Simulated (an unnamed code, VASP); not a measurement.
# Mo (bcc): VASP beside the unnamed code, part 2 of 2

One calculation is typed for both programs; each brings its own data sets. How far apart do they land? The cell is taken from a series of runs on this material, whose earlier steps may have relaxed, scaled, displaced or heated it; both programs get it as it stands.

VASP 6.6.1 and the unnamed code.

So far. Step 2 (VASP: single point, PBE0): The run ends at a pressure of -5.95 GPa.

### Step 3. The unnamed code: single point, PBE0

Level of this step: the unnamed code beside VASP: Kohn-Sham DFT, plane waves, PBE0 (unnamed code).

The unnamed code runs on its default PAW (the set named soft_2) files.

The same cell, functional, mesh and smearing now go to the unnamed code.

Contents of input.yaml:

```yaml
crystal:
  lattice:
    - [-1.5806215545, 1.5806215545, 1.5806215545]
    - [1.5806215545, -1.5806215545, 1.5806215545]
    - [1.5806215545, 1.5806215545, -1.5806215545]
  atoms:
    - { symbol: Mo, position: [0.0, 0.0, 0.0] }
basis:
  ecutwfc: 420
  xc_grid: 2
hamiltonian:
  xc: pbe0
kpoints:
  mp_grid: { grid: [10, 10, 10] }
scf:
  occupations: { method: fermi_dirac, width: 0.05 }
  max_iter: 150
output:
  forces: true
  stress: true
checkpoint:
  write: "../pbe0.run"
  compress: false
  write_wavefunctions: false
  write_every: 100000
```

On the command line:

```
$ dft run input.yaml --threads 4 --pin off --max-ram 9420MiB --backend cpu --events-out ev --progress --plain --runs-dir out
```

Numbers of over 12 decimals in the logs are rounded to 6 here.

The program printed:

```text
Warning: output.stress: scf.convergence.dr2_threshold = 1e-7 eV (the SCF's general default) is looser than the 1e-10 eV advised for a printed stress (1e-10 eV for each atom of the cell: 1). What an SCF threshold leaves in a stress goes as its square root, and in the free energy as the threshold itself, and one threshold admits the most on a small cell: [figures from the program's tests cut] Set scf.convergence.dr2_threshold to 1e-10 eV or tighter. The threshold is an SCF's pass mark: one that does not reach it within its budget of iterations ends unconverged, or closes short of it on a stop that the run arms, and scf.convergence.dr2_threshold's page says what that costs each kind of run
Warning: output.stress: scf.exx.energy_threshold = 1e-6 eV is looser than the 1e-8 eV advised for a stress under a hybrid functional (1e-8 eV for each atom of the cell: 1). Every SCF of the exchange loop can meet its threshold on dr2 while the loop round them stops early: no threshold on dr2 bounds what that leaves in the stress. Set scf.exx.energy_threshold to 1e-8 eV or tighter. The threshold is the loop's pass mark: a loop that does not reach it within its budget of cycles ends unconverged, and scf.exx.energy_threshold's page has the law
Engine: dft, aarch64-unknown-linux-gnu
Pseudopotentials: kind: paw
Pseudopotential: Mo, paw, valence charge 14, recommended cutoff 420 eV (normal), Mo.paw
Functional definition: PBE0
  parameter a = 0.25
  parameter kappa = 0.804
  parameter beta = 0.066725
  exchange = (1 - a)*pbe_x(kappa = kappa, mu = beta*pi^2/3) + a*exact_x
  correlation = pbe_c(beta = beta)
Crystal: 1 atoms, lattice volume = 15.796 Å³
Basis set: ecut = 420 eV, 321 PW (Γ), exchange–correlation on 40×40×40 points (8 copies of the dense FFT grid, shifted against one another)
Bands: 11, of which v1, the nominal top of the filled ones, is band 7 counted from 1 (6 counted from 0)
Symmetry: 48 space group operations
Space group: Im-3m (ITA 229), of the structure as read, at distance tolerance 2.5e-5 Å
k-points: 47 of 1000
Non-local potential: Mo, projectors of the file, l = 0: 3, l = 1: 2, l = 2: 2, l = 3: 1
PAW form: soft (Blöchl's): semilocal exchange-correlation on the pseudo side does not see the compensation charge
PAW frozen core: Mo, regenerated for the run's functional, and the local potential with it (the file was generated under x = pbe(κ = 0.804, μ = 0.219515), c = pbe(β = 0.066725))
PAW one-centre angular grid: Mo, 590 points (default); XC on 64 Gauss nodes
Initial density: superposition of atomic densities (neutral atoms: chi_scale 0, normalization atom), corrected by the library's trained network
Initial wavefunctions: pseudopotential atomic-orbital guess
Functional: x = pbe(κ = 0.804, μ = 0.219515), c = pbe(β = 0.066725), warm-up for x = 0.75 pbe(κ = 0.804, μ = 0.219515) + 0.25 exact, c = pbe(β = 0.066725)
SCF iter   1: F=—  HF=-4956.009592 eV  |F-HF|=—  |Δ(HF+E_count)|=         —  Δρ=3.14e-3  dr2=6.38e-4  ethr=1.77e-3  ⟨swp⟩=6.6  Hψ=2021  notcnv=0
preconditioner: auto → none  [metal: Δε(μ)=0.029 eV  Ē_g=8.248 eV  σ=0.050 eV  W_gap=0.15  n_scr=0 (ndim 8)  ℏωp=22.9 eV  f_vac=0.000  D(μ)=1.09/eV (n_scr^D=12)]
SCF iter   2: F=—  HF=-4956.009706 eV  |F-HF|=—  |Δ(HF+E_count)|=   1.14e-4  Δρ=1.43e-3  dr2=1.11e-4  ethr=4.56e-6  ⟨swp⟩=3.0  Hψ=1112  notcnv=0  defer=1
iter 3 solved again at ethr=6.66e-8 eV; its pass at ethr=7.91e-7 eV (dr2=9.32e-6 eV) is discarded
SCF iter   3: F=—  HF=-4956.009747 eV  |F-HF|=—  |Δ(HF+E_count)|=   4.10e-5  Δρ=3.49e-4  dr2=9.41e-6  ethr=6.66e-8  ⟨swp⟩=2.0  Hψ=1724  notcnv=0
SCF iter   4: F=—  HF=-4956.009748 eV  |F-HF|=—  |Δ(HF+E_count)|=   5.96e-7  Δρ=3.27e-5  dr2=5.58e-8  ethr=6.66e-8  ⟨swp⟩=3.0  Hψ=958  notcnv=0
SCF iter   5: F=—  HF=-4956.009748 eV  |F-HF|=—  |Δ(HF+E_count)|=   3.26e-8  Δρ=1.45e-5  dr2=1.67e-8  ethr=3.99e-10  ⟨swp⟩=3.0  Hψ=1203  notcnv=0
SCF iter   6: F=—  HF=-4956.009748 eV  |F-HF|=—  |Δ(HF+E_count)|=   6.46e-9  Δρ=5.13e-6  dr2=1.78e-9  ethr=1.19e-10  ⟨swp⟩=2.9  Hψ=927  notcnv=0
SCF iter   7: F=-4956.009748 eV  HF=-4956.009748 eV  |F-HF|=9.09e-12  |Δ(HF+E_count)|=  7.02e-10  Δρ=2.73e-7  dr2=9.15e-12  ethr=1.27e-11  ⟨swp⟩=3.0  Hψ=1142  notcnv=0
SCF 1 converged in 7 iterations: F = -4956.009748 eV  dr2 = 9.15e-12
  greatest PAW one-centre occupation: 0.998 electrons in one spin orbital (limit 2), on the Mo atom at site 0 (counted from 0), in its partial waves of l = 0
Initial density: handed on by an earlier stage of this run
Initial wavefunctions: those handed on with the density
Functional: x = 0.75 pbe(κ = 0.804, μ = 0.219515) + 0.25 exact, c = pbe(β = 0.066725)
Frozen-core exchange: fock
[...]
SCF 4 converged in 5 iterations: F = -4957.468228 eV  dr2 = 2.09e-10
  Residual-converged pass: ⟨swp⟩=2.4  Hψ=873  notcnv=0  max |occ|·‖R‖ = 2.4e-6 eV (tolerance 2.4e-6 eV)  dr2=2.10e-10  dr2_onsite=2.77e-11  max |Δocc| = 3.5e-12
hybrid outer 3: dexx = +1.421e-3 eV, tail = 2.35e-3 eV, Δε = 1.35e-1 eV (about 9.12e-2 eV left of the loop's levels), ΔF = 6.16e-33 eV/Å (tail 3.82e-32)
Frozen-core exchange: fock
SCF iter   1: F=—  HF=-4957.469983 eV  |F-HF|=—  |Δ(HF+E_count)|=         —  Δρ=4.09e-4  dr2=8.97e-5  ethr=4.48e-5  ⟨swp⟩=2.1  Hψ=1039  notcnv=0
preconditioner: auto → none  [metal: Δε(μ)=0.072 eV  Ē_g=10.163 eV  σ=0.050 eV  W_gap=0.32  n_scr=0 (ndim 8)  ℏωp=22.9 eV  f_vac=0.000  D(μ)=0.43/eV (n_scr^D=0)]
SCF iter   2: F=—  HF=-4957.469972 eV  |F-HF|=—  |Δ(HF+E_count)|=   1.10e-5  Δρ=3.67e-6  dr2=5.68e-5  ethr=1.84e-7  ⟨swp⟩=3.0  Hψ=981  notcnv=0
[...]
SCF 5 stopped early in 6 iterations: F = -4957.470528 eV  dr2 = 2.92e-5
hybrid outer 4: dexx = +1.474e-3 eV, tail = inf eV, Δε = 1.77e-1 eV (about 2.39e-1 eV left of the loop's levels)
Frozen-core exchange: fock
[...]
preconditioner: auto → none  [insulator: Δε(μ)=0.262 eV  Ē_g=10.161 eV  σ=0.050 eV  W_gap=0.80  n_scr=0 (ndim 8)  ℏωp=22.9 eV  f_vac=0.000  D(μ)=0.25/eV (n_scr^D=0)]
[...]
SCF iter  15: F=-4957.471164 eV  HF=-4957.471165 eV  |F-HF|=1.16e-6  |Δ(HF+E_count)|=   1.85e-5  Δρ=1.56e-4  dr2=2.14e-6  ethr=1.61e-10  ⟨swp⟩=4.0  Hψ=1676  notcnv=0
SCF iter  16: F=-4957.471163 eV  HF=-4957.471163 eV  |F-HF|=1.12e-7  |Δ(HF+E_count)|=   2.02e-6  Δρ=6.24e-5  dr2=7.86e-7  ethr=1.61e-10  ⟨swp⟩=3.7  Hψ=1309  notcnv=0  recentre
SCF iter  17: F=-4957.471164 eV  HF=-4957.471164 eV  |F-HF|=1.91e-11  |Δ(HF+E_count)|=   1.34e-6  Δρ=1.87e-6  dr2=3.26e-8  ethr=1.61e-10  ⟨swp⟩=3.2  Hψ=1205  notcnv=0  defer=1
SCF iter  18: F=-4957.471164 eV  HF=-4957.471164 eV  |F-HF|=1.93e-10  |Δ(HF+E_count)|=   8.25e-8  Δρ=2.25e-6  dr2=1.55e-9  ethr=1.00e-12  ⟨swp⟩=3.9  Hψ=1298  notcnv=0
SCF iter  19: F=-4957.471164 eV  HF=-4957.471164 eV  |F-HF|=4.09e-11  |Δ(HF+E_count)|=   2.39e-9  Δρ=8.19e-7  dr2=1.40e-10  ethr=1.00e-12  ⟨swp⟩=3.0  Hψ=1118  notcnv=0
SCF iter  20: F=-4957.471164 eV  HF=-4957.471164 eV  |F-HF|=9.09e-13  |Δ(HF+E_count)|=  1.06e-10  Δρ=1.83e-7  dr2=4.44e-12  ethr=1.00e-12  ⟨swp⟩=2.4  Hψ=883  notcnv=0
SCF 6 converged in 20 iterations: F = -4957.471164 eV  dr2 = 4.44e-12
  Residual-converged pass: ⟨swp⟩=4.0  Hψ=1402  notcnv=0  max |occ|·‖R‖ = 1.0e-8 eV (tolerance 1.0e-8 eV)  dr2=4.50e-12  dr2_onsite=1.53e-13  max |Δocc| = 1.7e-12
hybrid outer 5: dexx = +3.799e-3 eV, tail = inf eV, Δε = 3.14e-1 eV (about 5.28e-1 eV left of the loop's levels)
Frozen-core exchange: fock
SCF iter   1: F=—  HF=-4957.471152 eV  |F-HF|=—  |Δ(HF+E_count)|=         —  Δρ=4.86e-6  dr2=4.73e-9  ethr=6.95e-9  ⟨swp⟩=3.2  Hψ=1177  notcnv=0
preconditioner: auto → none  [insulator: Δε(μ)=0.265 eV  Ē_g=10.164 eV  σ=0.050 eV  W_gap=0.74  n_scr=0 (ndim 8)  ℏωp=22.9 eV  f_vac=0.000  D(μ)=0.22/eV (n_scr^D=0)]
SCF iter   2: F=-4957.471152 eV  HF=-4957.471152 eV  |F-HF|=3.64e-12  |Δ(HF+E_count)|=   1.33e-8  Δρ=3.03e-6  dr2=1.26e-9  ethr=7.16e-12  ⟨swp⟩=3.1  Hψ=1188  notcnv=0
SCF 7 converged in 2 iterations: F = -4957.471152 eV  dr2 = 1.26e-9
  Residual-converged pass: ⟨swp⟩=2.0  Hψ=836  notcnv=0  max |occ|·‖R‖ = 1.1e-6 eV (tolerance 1.1e-6 eV)  dr2=1.26e-9  dr2_onsite=9.47e-11  max |Δocc| = 5.3e-14
hybrid outer 6: dexx = +1.780e-8 eV, tail = inf eV, Δε = 1.30e-3 eV (about 9.32e-4 eV left of the loop's levels), ΔF = 9.86e-32 eV/Å (tail inf)
Frozen-core exchange: fock
SCF iter   1: F=—  HF=-4957.471152 eV  |F-HF|=—  |Δ(HF+E_count)|=         —  Δρ=3.39e-6  dr2=1.00e-9  ethr=2.00e-10  ⟨swp⟩=3.3  Hψ=1097  notcnv=0
preconditioner: auto → none  [insulator: Δε(μ)=0.266 eV  Ē_g=10.164 eV  σ=0.050 eV  W_gap=0.74  n_scr=0 (ndim 8)  ℏωp=22.9 eV  f_vac=0.000  D(μ)=0.22/eV (n_scr^D=0)]
SCF iter   2: F=-4957.471152 eV  HF=-4957.471152 eV  |F-HF|=2.18e-11  |Δ(HF+E_count)|=  2.94e-10  Δρ=1.74e-6  dr2=1.72e-10  ethr=6.18e-12  ⟨swp⟩=2.9  Hψ=915  notcnv=0
SCF 8 converged in 2 iterations: F = -4957.471152 eV  dr2 = 1.72e-10
  Residual-converged pass: ⟨swp⟩=2.0  Hψ=792  notcnv=0  max |occ|·‖R‖ = 1.1e-6 eV (tolerance 1.1e-6 eV)  dr2=1.73e-10  dr2_onsite=3.67e-11  max |Δocc| = 2.1e-13
hybrid outer 7: dexx = +5.545e-10 eV, tail = 1.51e-9 eV, Δε = 2.15e-4 eV (about 5.70e-4 eV left of the loop's levels), ΔF = 1.03e-31 eV/Å (tail 6.77e-32)
at 4 of the mixer's solves, all of them in the SCFs whose states led to this one, it left a direction of its history that read negative out of its fit and stepped the other way along it
hybrid SCF converged: 7 outer / 44 inner (+7 warm-up), last move |dexx| = 5.54e-10 eV, tail = 1.51e-9 eV
Stability not checked: this state was not tested for a lower state beside it, because the functional holds exact exchange (a hybrid, or Hartree-Fock), whose exchange loop this test does not read (fock_operator; see scf.lower_state_search)
Free energy (F): -4957.471152 eV
Frozen-core exchange: fock
Harris-Foulkes:  -4957.471152 eV  (|F-HF|=2.18e-11)
Internal energy: -4957.469268 eV  (E = F + TS)
E sigma→0 (E₀):  -4957.470210 eV
Entropy (-TS):   -0.001884 eV (-1.884 meV/atom)
Fermi energy:    20.779786 eV
--- Per-component energies (eV) ---
  E_band       = -93.931831
  E_kinetic    = 438.931306
  E_local      = -783.400895  (includes V_loc(G=0)·N_el)
  E_nonlocal   = 140.152294
  E_hartree    = 256.913962
  E_xc         = -141.713319
  E_vxc        = -176.597109  (∫ρ·V_xc dr)
  E_exx        = -47.350871  (= α·E_x^exact, valence–valence)
  E_paw        = -3196.031995  (= ΣΔE_a)
  E_vpaw       = -132.143542  (= ΣTr[D̂ρ^β])
  E_aug_tail   = 0.000042  (compensation charges beyond the density's cutoff)
  E_ewald      = -1624.538078
  E_core_change = -0.431713  (= ΣΔE_core)
  E_smearing   = -0.001884  (= −TS)
  E_closure    = -0.000000  (closes the sum)
  Σ components = -4957.471152   (vs F -4957.471152, Δ=0.00e0)
--- Forces (eV/Å), atoms counted from 1 ---
  atom   1  Mo    -0.00000000     0.00000000     0.00000000
  max |Σ_I F_I| component: 9.45e-32 eV/Å
--- Stress (GPa, compression-positive) ---
       -5.283186      -0.000000       0.000000
       -0.000000      -5.283186       0.000000
        0.000000       0.000000      -5.283186
  P = ⅓ Tr σ = -5.2832 GPa (-52.832 kbar)
--- Band table (eV; the first three rows and the last of 47) ---
  k-point 0: bands = ["-45.2375", "-16.9760", "-16.9760", "-16.9760", "11.9305", "18.6755", "18.6755", "18.6755", "23.5358", "23.5358"]
  k-point 1: bands = ["-45.2108", "-17.1344", "-17.0234", "-16.9750", "12.4117", "18.3995", "18.6314", "19.2256", "23.1286", "23.5209"]
  k-point 2: bands = ["-45.1396", "-17.5362", "-17.1454", "-16.9731", "13.5937", "17.7375", "18.4491", "21.1349", "22.7188", "23.5467"]
  k-point 46: bands = ["-44.7489", "-18.0081", "-18.0081", "-18.0081", "14.2301", "14.2301", "25.6515", "25.6515", "25.6515", "30.7919"]
  guard bands above this table: 1 of the run's 11 bands, where the rule asks 2: the bands that hold charge and the lowest empty level above them stay in the table. The solve was not asked for them (output.publish_guard_bands: true or output.eigenvalues: true publishes all)
```

Run time: 1.9 min. Hardware: 4 threads of Arm Neoverse V2, overloaded host.

The run ends at a pressure of -5.28 GPa.

### Step 4. Differences

Known differences besides the potentials themselves: exact exchange at q = 0 is treated differently, which shows on coarse meshes; VASP keeps PBE cores, the unnamed code makes them for the functional; the cutoff is 420 eV in the unnamed code and 400 eV in VASP; VASP takes a coarser grid for exact exchange (PRECFOCK = Fast). Total energies have different zeros and are not compared.

Both answers:

```csv
quantity,unnamed code,VASP,difference
pressure (GPa),-5.28,-5.95,+0.67
```

### Step 5. Summary of results

```yaml
difference_in_pressure_single_point_pbe0: 0.67 GPa
```

In words: The difference in pressure is 0.67 GPa (single point, PBE0), within the 1 GPa picked in this series as the mark of a large difference. Such differences can come from data sets, numerical settings and the points named under the comparisons, not from the functional's error against experiment.

[Lines on the potential files, build, host, timing and source positions are cut from VASP's logs without a mark.]

[Logs are printed without paths, hosts, clocks, repeated set-up lines and the standing remarks that a program may print on its own settings, such as how far it seeks lower states.]

[Hosts, paths, dates, database ids (printed as entryN), source tags and the programs' standing remarks are cut or masked in the printed files.]

[VASP runs that did not converge can be left out without a line of their own.]
